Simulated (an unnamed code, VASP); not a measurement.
**Al32H (interstitial H in fcc Al, hop from a tetrahedral to the next octahedral site) in two plane-wave programs**

Wanted: the spread between two codes on one cell, functional and k mesh. Of the first pair: The structure shown is the start of the unnamed-code relaxation below; VASP solves that cell, so the two are compared at the walk's first step.

Calculated with the unnamed code; plane waves, with VASP 6.6.1 beside it; LDA.

## (1) The starting structure

The cell holds 33 atoms: 32 Al and 1 H. Cell: a = 7.968 Å, b = 7.968 Å, c = 7.968 Å, α = 90.0°, β = 90.0°, γ = 90.0°. It derives from Al (Al (Fm-3m)). Nearest the centre at fractional (0.375, 0.375, 0.375): Al29 at 1.73 Å, Al8 at 1.73 Å, Al18 at 1.73 Å, Al11 at 1.73 Å, H33 at 1.73 Å, Al22 at 3.30 Å, Al16 at 3.30 Å, Al24 at 3.30 Å.

## (2) the unnamed code: relaxation, LDA

The unnamed code runs on its default PAW (the set named soft_2) files.

The two programs are compared at the cell with which this relaxation starts, whose forces are those of its first step.

Input file input.yaml:

```yaml
relax:
  f_tol: 0.02
  max_steps: 80
  escape_saddle: false
crystal:
  lattice:
    - [7.96777746, 0.0, 0.0]
    - [0.0, 7.96777746, 0.0]
    - [0.0, 0.0, 7.96777746]
  atoms:
    - { symbol: Al, position: [0.0, 0.0, 0.0] }
    - { symbol: Al, position: [0.0, 0.25, 0.25] }
    - { symbol: Al, position: [0.25, 0.0, 0.25] }
    - { symbol: Al, position: [0.25, 0.25, 0.0] }
    - { symbol: Al, position: [0.0, 0.0, 0.5] }
    - { symbol: Al, position: [0.0, 0.25, 0.75] }
    - { symbol: Al, position: [0.25, 0.0, 0.75] }
    - { symbol: Al, position: [0.25, 0.25, 0.5] }
    - { symbol: Al, position: [0.0, 0.5, 0.0] }
    - { symbol: Al, position: [0.0, 0.75, 0.25] }
    - { symbol: Al, position: [0.25, 0.5, 0.25] }
    - { symbol: Al, position: [0.25, 0.75, 0.0] }
    - { symbol: Al, position: [0.0, 0.5, 0.5] }
    - { symbol: Al, position: [0.0, 0.75, 0.75] }
    - { symbol: Al, position: [0.25, 0.5, 0.75] }
    - { symbol: Al, position: [0.25, 0.75, 0.5] }
    - { symbol: Al, position: [0.5, 0.0, 0.0] }
    - { symbol: Al, position: [0.5, 0.25, 0.25] }
    - { symbol: Al, position: [0.75, 0.0, 0.25] }
    - { symbol: Al, position: [0.75, 0.25, 0.0] }
    - { symbol: Al, position: [0.5, 0.0, 0.5] }
    - { symbol: Al, position: [0.5, 0.25, 0.75] }
    - { symbol: Al, position: [0.75, 0.0, 0.75] }
    - { symbol: Al, position: [0.75, 0.25, 0.5] }
    - { symbol: Al, position: [0.5, 0.5, 0.0] }
    - { symbol: Al, position: [0.5, 0.75, 0.25] }
    - { symbol: Al, position: [0.75, 0.5, 0.25] }
    - { symbol: Al, position: [0.75, 0.75, 0.0] }
    - { symbol: Al, position: [0.5, 0.5, 0.5] }
    - { symbol: Al, position: [0.5, 0.75, 0.75] }
    - { symbol: Al, position: [0.75, 0.5, 0.75] }
    - { symbol: Al, position: [0.75, 0.75, 0.5] }
    - { symbol: H, position: [0.25, 0.25, 0.25] }
basis:
  ecutwfc: 420
  xc_grid: 2
hamiltonian:
  xc: lda
kpoints:
  mp_grid: { grid: [3, 3, 3] }
scf:
  occupations: { method: methfessel_paxton, width: 0.1 }
  max_iter: 120
output:
  forces: true
checkpoint:
  write: "../end.run"
  compress: false
  write_wavefunctions: true
  write_every: 100000
```

Run with:

```sh
dft run input.yaml --threads 4 --pin off --max-ram 14131MiB --backend cpu --events-out ev --progress --plain --runs-dir out
```

Numbers of over 12 decimals in the logs are rounded to 6 here.

What it wrote:

```text
Engine: dft, aarch64-unknown-linux-gnu
Pseudopotentials: kind: paw
Pseudopotential: Al, paw, valence charge 3, recommended cutoff 420 eV (normal), Al.paw
Pseudopotential: H, paw, valence charge 1, recommended cutoff 420 eV (normal), H.paw
Functional definition: SPW92
  exchange = slater_x
  correlation = pw_c
Crystal: 33 atoms, lattice volume = 505.838 Å³
Basis set: ecut = 420 eV, 9843 PW (Γ), exchange–correlation on 108×108×108 points (8 copies of the dense FFT grid, shifted against one another)
Bands: 82, of which v1, the nominal top of the filled ones, is band 49 counted from 1 (48 counted from 0)
Symmetry: 48 space group operations
Space group: Pm-3m (ITA 221), of the structure as read, at distance tolerance 8.0e-5 Å
k-points: 4 of 27
Non-local potential: Al, projectors of the file, l = 0: 2, l = 1: 2, l = 2: 1
Non-local potential: H, projectors of the file, l = 0: 2, l = 1: 1
PAW form: soft (Blöchl's): semilocal exchange-correlation on the pseudo side does not see the compensation charge
PAW frozen core: Al, regenerated for the run's functional, and the local potential with it (the file was generated under x = pbe(κ = 0.804, μ = 0.219515), c = pbe(β = 0.066725))
PAW one-centre angular grid: Al, 110 points (default); XC on 64 Gauss nodes
PAW one-centre angular grid: H, 110 points (default); XC on 64 Gauss nodes
Initial density: superposition of atomic densities (neutral atoms: chi_scale 0, normalization atom), corrected by the library's trained network
Initial wavefunctions: pseudopotential atomic-orbital guess
Functional: x = slater, c = lda
SCF iter   1: F=—  HF=-16427.810410 eV  |F-HF|=—  |Δ(HF+E_count)|=         —  Δρ=4.18e-3  dr2=8.75e-2  ethr=1.77e-3  ⟨swp⟩=7.0  Hψ=1623  notcnv=0  defer=6
preconditioner: auto → Resta (q_TF=auto, 2.072 Å⁻¹)  ε∞=6.3  [insulator: Δε(μ)=0.253 eV  Ē_g=7.076 eV  σ=0.100 eV  W_gap=0.94  n_scr=80 (ndim 8)  ℏωp=16.3 eV  f_vac=0.000  D(μ)=6.75/eV (n_scr^D=26)  ε∞_Penn≈6.3]
SCF iter   2: F=—  HF=-16427.788193 eV  |F-HF|=—  |Δ(HF+E_count)|=   2.22e-2  S|Δr|=    0.00e0  Δρ=2.37e-3  dr2=2.88e-2  ethr=9.02e-5  ⟨swp⟩=1.0  Hψ=380  notcnv=0  defer=6
SCF iter   3: F=—  HF=-16427.776516 eV  |F-HF|=—  |Δ(HF+E_count)|=   1.17e-2  S|Δr|=    0.00e0  Δρ=3.02e-4  dr2=1.71e-3  ethr=2.97e-5  ⟨swp⟩=2.5  Hψ=423  notcnv=0  defer=6
SCF iter   4: F=—  HF=-16427.776234 eV  |F-HF|=—  |Δ(HF+E_count)|=   2.83e-4  S|Δr|=    0.00e0  Δρ=9.17e-5  dr2=9.33e-5  ethr=1.76e-6  ⟨swp⟩=2.0  Hψ=334  notcnv=0  defer=6
SCF iter   5: F=-16427.776202 eV  HF=-16427.776204 eV  |F-HF|=1.95e-6  |Δ(HF+E_count)|=   2.99e-5  S|Δr|=    0.00e0  Δρ=1.82e-5  dr2=2.40e-6  ethr=1.03e-8  ⟨swp⟩=4.0  Hψ=792  notcnv=0
SCF 1 converged in 5 iterations: F = -16427.776202 eV  dr2 = 2.40e-6
  greatest PAW one-centre occupation: 0.465 electrons in one spin orbital (limit 2), on the Al atom at site 10 (counted from 0), in its partial waves of l = 0
relax step   1: F+E_penalty+E_count = -16427.77620200 eV  Δ(F+E_penalty+E_count) = +0.000e0 eV  max|allowed force component| = 4.028e-1 eV/Å  Δτ_max = 0.0000 Å  (5 SCF iters, dr2 threshold 1.00e-5 eV, accepted)
Initial density: handed on by an earlier stage of this run
Initial wavefunctions: those handed on with the density
iter 1 solved again at ethr=8.08e-5 eV; its pass at ethr=3.10e-3 eV (dr2=7.84e-2 eV) is discarded
SCF iter   1: F=—  HF=-16427.846027 eV  |F-HF|=—  |Δ(HF+E_count)|=         —  Δρ=1.64e-3  dr2=7.69e-2  ethr=8.08e-5  ⟨swp⟩=1.0  Hψ=1225  notcnv=0  defer=33
preconditioner: auto → Resta (q_TF=auto, 2.072 Å⁻¹)  ε∞=6.3  [insulator: Δε(μ)=0.258 eV  Ē_g=7.074 eV  σ=0.100 eV  W_gap=0.93  n_scr=80 (ndim 8)  ℏωp=16.3 eV  f_vac=0.000  D(μ)=7.73/eV (n_scr^D=32)  ε∞_Penn≈6.3]
SCF iter   2: F=—  HF=-16427.832285 eV  |F-HF|=—  |Δ(HF+E_count)|=   1.37e-2  S|Δr|=    0.00e0  Δρ=5.61e-4  dr2=4.67e-3  ethr=7.93e-5  ⟨swp⟩=2.0  Hψ=334  notcnv=0  defer=33
SCF iter   3: F=—  HF=-16427.831314 eV  |F-HF|=—  |Δ(HF+E_count)|=   9.70e-4  S|Δr|=    0.00e0  Δρ=2.03e-4  dr2=3.11e-4  ethr=4.81e-6  ⟨swp⟩=2.2  Hψ=421  notcnv=0  defer=33
SCF iter   4: F=—  HF=-16427.831244 eV  |F-HF|=—  |Δ(HF+E_count)|=   7.04e-5  S|Δr|=    0.00e0  Δρ=6.84e-5  dr2=2.40e-5  ethr=3.21e-7  ⟨swp⟩=2.2  Hψ=380  notcnv=0  defer=33
SCF iter   5: F=-16427.831238 eV  HF=-16427.831239 eV  |F-HF|=1.86e-7  |Δ(HF+E_count)|=   5.43e-6  S|Δr|=    0.00e0  Δρ=9.38e-6  dr2=4.84e-7  ethr=1.05e-8  ⟨swp⟩=3.5  Hψ=747  notcnv=0
SCF 2 converged in 5 iterations: F = -16427.831238 eV  dr2 = 4.84e-7
  greatest PAW one-centre occupation: 0.464 electrons in one spin orbital (limit 2), on the Al atom at site 10 (counted from 0), in its partial waves of l = 0
relax step   2: F+E_penalty+E_count = -16427.83123839 eV  Δ(F+E_penalty+E_count) = -5.504e-2 eV  max|allowed force component| = 2.312e-2 eV/Å  Δτ_max = 0.0431 Å  (5 SCF iters, dr2 threshold 1.01e-5 eV, accepted)
[...]
NSCF: frozen V_eff on 4 k-points
the search or the solves at the SCF's close seem to have found levels that the self-consistency loop had missed (the run counts 1). By its estimate they hold under 1e-12 electrons; where the run keeps them, the occupations were computed again with them
SCF converged after 5 iterations
Stability not checked: this state was not tested for a lower state beside it, because cold or Methfessel-Paxton smearing, or corrected tetrahedra, fill the levels in a way that the test cannot read (fill_not_monotonic; see scf.lower_state_search)
Free energy (F): -16427.832189 eV
Harris-Foulkes:  -16427.832189 eV  (|F-HF|=9.52e-9)
Internal energy: -16427.845432 eV  (E = F + TS)
E sigma→0 (E₀):  -16427.835500 eV
Entropy (-TS):   0.013243 eV (0.401 meV/atom)
Fermi energy:    8.032876 eV
--- Per-component energies (eV) ---
  E_band       = 353.637491
  E_kinetic    = 766.762675
  E_local      = 307.597661  (includes V_loc(G=0)·N_el)
  E_nonlocal   = 356.730514
  E_hartree    = 7.631226
  E_xc         = -1278.402010
  E_vxc        = -962.563645  (∫ρ·V_xc dr)
  E_paw        = -14186.852251  (= ΣΔE_a)
  E_vpaw       = -130.150852  (= ΣTr[D̂ρ^β])
  E_aug_tail   = -0.001184  (compensation charges beyond the density's cutoff)
  E_ewald      = -2403.094992
  E_core_change = 1.782929  (= ΣΔE_core)
  E_smearing   = 0.013243  (= −TS)
  E_closure    = -0.000000  (closes the sum)
  Σ components = -16427.832189   (vs F -16427.832189, Δ=0.00e0)
--- Forces (eV/Å), atoms counted from 1 ---
  atom   1  Al     0.00134242     0.00134242     0.00134242
  atom   2  Al     0.00105406     0.00000000     0.00000000
  atom   3  Al    -0.00000000     0.00105406     0.00000000
  atom   4  Al    -0.00000000     0.00000000     0.00105406
  atom   5  Al     0.00134242     0.00134242    -0.00134242
  atom   6  Al    -0.00228968    -0.00000000     0.00000000
  atom   7  Al     0.00000000    -0.00228968     0.00000000
  atom   8  Al    -0.00000000     0.00000000    -0.00105406
  atom   9  Al     0.00134242    -0.00134242     0.00134242
  atom  10  Al    -0.00228968    -0.00000000     0.00000000
  atom  11  Al     0.00000000    -0.00105406     0.00000000
  atom  12  Al     0.00000000     0.00000000    -0.00228968
  atom  13  Al     0.00134242    -0.00134242    -0.00134242
  atom  14  Al    -0.00264734     0.00000000     0.00000000
  atom  15  Al    -0.00000000     0.00228968     0.00000000
  atom  16  Al     0.00000000     0.00000000     0.00228968
  atom  17  Al    -0.00134242     0.00134242     0.00134242
  atom  18  Al    -0.00105406    -0.00000000     0.00000000
  atom  19  Al    -0.00000000    -0.00228968     0.00000000
  atom  20  Al     0.00000000     0.00000000    -0.00228968
  atom  21  Al    -0.00134242     0.00134242    -0.00134242
  atom  22  Al     0.00228968     0.00000000     0.00000000
  atom  23  Al    -0.00000000    -0.00264734     0.00000000
  atom  24  Al     0.00000000     0.00000000     0.00228968
  atom  25  Al    -0.00134242    -0.00134242     0.00134242
  atom  26  Al     0.00228968    -0.00000000     0.00000000
  atom  27  Al     0.00000000     0.00228968     0.00000000
  atom  28  Al     0.00000000     0.00000000    -0.00264734
  atom  29  Al    -0.00134242    -0.00134242    -0.00134242
  atom  30  Al     0.00264734    -0.00000000     0.00000000
  atom  31  Al     0.00000000     0.00264734     0.00000000
  atom  32  Al    -0.00000000     0.00000000     0.00264734
  atom  33  H     -0.00000000     0.00000000     0.00000000
  max |Σ_I F_I| component: 1.05e-17 eV/Å
--- Band table (eV) ---
  k-point 0: bands = [... 45 lower, 7.3888, 8.3069, 8.3069, 8.3591, 8.3591, 8.3591, 9.3379, 9.3379, ... 29 higher]
  k-point 1: bands = [... 45 lower, 7.5565, 7.5571, 7.5995, 8.2280, 8.2280, 8.2646, 8.3068, 8.5400, ... 29 higher]
  k-point 2: bands = [... 45 lower, 7.0857, 7.8028, 7.9337, 8.5012, 8.9436, 9.0840, 9.1476, 9.1642, ... 29 higher]
  k-point 3: bands = [... 45 lower, 7.9210, 7.9210, 7.9493, 7.9721, 7.9721, 8.6383, 8.9305, 9.2195, ... 29 higher]
--- Relaxed structure (3 steps of the walk, 3 accepted, 0 SCFs on fresh bases) ---
  F+E_penalty+E_count = -16427.83218911 eV   max|allowed force component| = 2.647e-3 eV/Å
  atoms:
    - { symbol: Al, position: [0.000265236, 0.000265236, 0.000265236] }
    - { symbol: Al, position: [-0.00588435, 0.25, 0.25] }
    - { symbol: Al, position: [0.25, -0.00588435, 0.25] }
    - { symbol: Al, position: [0.25, 0.25, -0.00588435] }
    - { symbol: Al, position: [0.000265236, 0.000265236, 0.499735] }
    - { symbol: Al, position: [-0.00126237, 0.25, 0.750000] }
    - { symbol: Al, position: [0.25, -0.00126237, 0.750000] }
    - { symbol: Al, position: [0.25, 0.25, 0.505884] }
    - { symbol: Al, position: [0.000265236, 0.499735, 0.000265236] }
    - { symbol: Al, position: [-0.00126237, 0.750000, 0.25] }
    - { symbol: Al, position: [0.25, 0.505884, 0.25] }
    - { symbol: Al, position: [0.25, 0.750000, -0.00126237] }
    - { symbol: Al, position: [0.000265236, 0.499735, 0.499735] }
    - { symbol: Al, position: [-0.000810026, 0.750000, 0.750000] }
    - { symbol: Al, position: [0.25, 0.501262, 0.750000] }
    - { symbol: Al, position: [0.25, 0.750000, 0.501262] }
    - { symbol: Al, position: [0.499735, 0.000265236, 0.000265236] }
    - { symbol: Al, position: [0.505884, 0.25, 0.25] }
    - { symbol: Al, position: [0.750000, -0.00126237, 0.25] }
    - { symbol: Al, position: [0.750000, 0.25, -0.00126237] }
    - { symbol: Al, position: [0.499735, 0.000265236, 0.499735] }
    - { symbol: Al, position: [0.501262, 0.25, 0.750000] }
    - { symbol: Al, position: [0.750000, -0.000810026, 0.750000] }
    - { symbol: Al, position: [0.750000, 0.25, 0.501262] }
    - { symbol: Al, position: [0.499735, 0.499735, 0.000265236] }
    - { symbol: Al, position: [0.501262, 0.750000, 0.25] }
    - { symbol: Al, position: [0.750000, 0.501262, 0.25] }
    - { symbol: Al, position: [0.750000, 0.750000, -0.000810026] }
    - { symbol: Al, position: [0.499735, 0.499735, 0.499735] }
    - { symbol: Al, position: [0.500810, 0.750000, 0.750000] }
    - { symbol: Al, position: [0.750000, 0.500810, 0.750000] }
    - { symbol: Al, position: [0.750000, 0.750000, 0.500810] }
    - { symbol: H, position: [0.25, 0.25, 0.25] }
```

Run time: 7.5 s. Hardware: 4 threads of Arm Neoverse V2, shared host; peak memory 1.2 GiB.

Reading the cycles: dr2 is the Hartree energy of the density residual (eV), the measure of convergence; HF is the Harris–Foulkes estimate of the energy, which meets the free energy F at convergence.

## (3) VASP: single point, LDA, start cell, pair 1

The same cell, functional (in two slightly different forms), mesh and smearing now go to VASP, with its own data sets.

Lines of VASP's logs that name or quote its potential files are left out.

Input file INCAR:

```
SYSTEM = Al32H
PREC = Accurate
ENCUT = 400
EDIFF = 1E-06
NELM = 120
ISMEAR = 1
SIGMA = 0.1
LREAL = Auto
ALGO = Normal
GGA = PW92
NBANDS = 72
LORBIT = 11
LWAVE = .FALSE.
LCHARG = .FALSE.
ISIF = 2
LASPH = .TRUE.
GGA_COMPAT = .FALSE.
KPAR = 4
```

Input file POSCAR:

```
Al32H
1.0
    7.9677774600      0.0000000000      0.0000000000
    0.0000000000      7.9677774600      0.0000000000
    0.0000000000      0.0000000000      7.9677774600
Al H
32 1
Direct
    0.9999999372      0.9999999372      0.9999999372
    0.9999999372      0.2499999542      0.2499999542
    0.2499999542      0.9999999372      0.2499999542
    0.2499999542      0.2499999542      0.9999999372
    0.9999999372      0.9999999372      0.4999999712
    0.9999999372      0.2499999542      0.7499999542
    0.2499999542      0.9999999372      0.7499999542
    0.2499999542      0.2499999542      0.4999999712
    0.9999999372      0.4999999712      0.9999999372
    0.9999999372      0.7499999542      0.2499999542
    0.2499999542      0.4999999712      0.2499999542
    0.2499999542      0.7499999542      0.9999999372
    0.9999999372      0.4999999712      0.4999999712
    0.9999999372      0.7499999542      0.7499999542
    0.2499999542      0.4999999712      0.7499999542
    0.2499999542      0.7499999542      0.4999999712
    0.4999999712      0.9999999372      0.9999999372
    0.4999999712      0.2499999542      0.2499999542
    0.7499999542      0.9999999372      0.2499999542
    0.7499999542      0.2499999542      0.9999999372
    0.4999999712      0.9999999372      0.4999999712
    0.4999999712      0.2499999542      0.7499999542
    0.7499999542      0.9999999372      0.7499999542
    0.7499999542      0.2499999542      0.4999999712
    0.4999999712      0.4999999712      0.9999999372
    0.4999999712      0.7499999542      0.2499999542
    0.7499999542      0.4999999712      0.2499999542
    0.7499999542      0.7499999542      0.9999999372
    0.4999999712      0.4999999712      0.4999999712
    0.4999999712      0.7499999542      0.7499999542
    0.7499999542      0.4999999712      0.7499999542
    0.7499999542      0.7499999542      0.4999999712
    0.2499999542      0.2499999542      0.2499999542
```

Input file KPOINTS:

```
Automatic mesh
0
Gamma
3 3 3
0 0 0
```

The projector-augmented-wave data sets are Al and H (LDA family, release 64).

Run with:

```sh
mpirun -np 4 vasp_std
```

What it wrote:

```text
[banner, memory and clock lines left out]
running    4 mpi-ranks, on    1 nodes
[...]
|                                                                             |
|               ----> ADVICE to this user running VASP <----                  |
|                                                                             |
|     You enforced a specific xc type in the INCAR file but a different       |
|     [... a line on the potential file left out ...]
|     I HOPE YOU KNOW WHAT YOU ARE DOING!                                     |
|                                                                             |

 LDA part: xc-table for (Slater(with rela. corr.)+PW92), standard interpolation
 POSCAR, INCAR and KPOINTS ok, starting setup
[...]
entering main loop
       N       E                     dE             d eps       ncg     rms          rms(c)
DAV:   1     0.911330237767E+02    0.91133E+02   -0.28738E+04   576   0.875E+02
DAV:   2    -0.125929307737E+03   -0.21706E+03   -0.20201E+03   680   0.133E+02
DAV:   3    -0.138458512572E+03   -0.12529E+02   -0.12030E+02   712   0.261E+01
DAV:   4    -0.138667095022E+03   -0.20858E+00   -0.20718E+00   632   0.356E+00
[...]
DAV:  11    -0.137492522792E+03    0.11394E-03   -0.21101E-04   672   0.376E-02    0.268E-02
DAV:  12    -0.137492513453E+03    0.93396E-05   -0.70228E-05   656   0.185E-02    0.143E-02
DAV:  13    -0.137492513596E+03   -0.14275E-06   -0.18677E-06   504   0.402E-03
   1 F= -.13749251E+03 E0= -.13749712E+03  d E =0.138265E-01
```

Parts of OUTCAR (step 3):

```text
  Total        3.0112198      3.0112198      3.0112198     -0.0000000      0.0000000      0.0000000
  in kB        9.5376517      9.5376517      9.5376517     -0.0000000      0.0000000      0.0000000
  external PRESSURE =       9.5376517 kB  Pullay stress =       0.0000000 kB

 POSITION                                       TOTAL-FORCE (eV/Angst)
 -----------------------------------------------------------------------------------
      7.96778      7.96778      7.96778         0.004943      0.004943      0.004943
      7.96778      1.99194      1.99194        -0.401959      0.000000      0.000000
      1.99194      7.96778      1.99194         0.000000     -0.401959      0.000000
      1.99194      1.99194      7.96778         0.000000      0.000000     -0.401959
      7.96778      7.96778      3.98389         0.004943      0.004943     -0.004943
      7.96778      1.99194      5.97583        -0.008546      0.000000      0.000000
      1.99194      7.96778      5.97583         0.000000     -0.008546      0.000000
      1.99194      1.99194      3.98389         0.000000      0.000000      0.401959
      7.96778      3.98389      7.96778         0.004943     -0.004943      0.004943
      7.96778      5.97583      1.99194        -0.008546      0.000000      0.000000
      1.99194      3.98389      1.99194         0.000000      0.401959      0.000000
      1.99194      5.97583      7.96778         0.000000      0.000000     -0.008546
      7.96778      3.98389      3.98389         0.004943     -0.004943     -0.004943
      7.96778      5.97583      5.97583        -0.029649      0.000000      0.000000
[...]
-----------------------------------------------------------------------------------
    total drift:                               -0.000000     -0.000000     -0.000000

  FREE ENERGIE OF THE ION-ELECTRON SYSTEM (eV)
  ---------------------------------------------------
  free  energy   TOTEN  =      -137.4925135956 eV

  energy  without entropy=     -137.5063400952  energy(sigma->0) =     -137.49712243

[... 3 further parts left out ...]
[key lines of the parts left out:]
E-fermi :   8.1060
```

The run ends at a pressure of 0.95 GPa, with forces up to 0.40 eV/Å.

## (4) Side by side

Known differences besides the potentials themselves: the cutoff is 420 eV in the unnamed code and 400 eV in VASP (PREC = Accurate, projectors in real space); VASP's log shows a relativistic correction to its local exchange, the unnamed code's none. Total energies have different zeros and are not compared.

Forces on 7 of the 33 atoms, those with the largest forces and the largest differences (eV/Å; atoms numbered as in POSCAR):

| atom | unnamed code x, y, z | VASP x, y, z |
| --- | --- | --- |
| Al2 | -0.403, 0.000, 0.000 | -0.402, 0.000, 0.000 |
| Al3 | 0.000, -0.403, 0.000 | 0.000, -0.402, 0.000 |
| Al4 | 0.000, 0.000, -0.403 | 0.000, 0.000, -0.402 |
| Al8 | 0.000, 0.000, 0.403 | 0.000, 0.000, 0.402 |
| Al11 | 0.000, 0.403, 0.000 | 0.000, 0.402, 0.000 |
| Al18 | 0.403, 0.000, 0.000 | 0.402, 0.000, 0.000 |
| Al23 | 0.000, -0.030, 0.000 | 0.000, -0.030, 0.000 |

The forces differ by 0.2 meV/Å r.m.s., which is 0.2 % of the r.m.s. force of 0.099 eV/Å (both taken over all components).

## (5) the unnamed code: relaxation, LDA

This run makes the geometry at which the two programs are then compared.

The structure compared here is the end of the unnamed-code relaxation.

This is the run of step 2 again, met here at its other cell.

(Continued in part 2 of 2.)

[Lines on the potential files, build, host, timing and source positions are cut from VASP's logs without a mark.]

[Logs are printed without paths, hosts, clocks, repeated set-up lines and the standing remarks that a program may print on its own settings, such as how far it seeks lower states.]

[Hosts, paths, dates, database ids (printed as entryN), source tags and the programs' standing remarks are cut or masked in the printed files.]

[VASP runs that did not converge can be left out without a line of their own.]
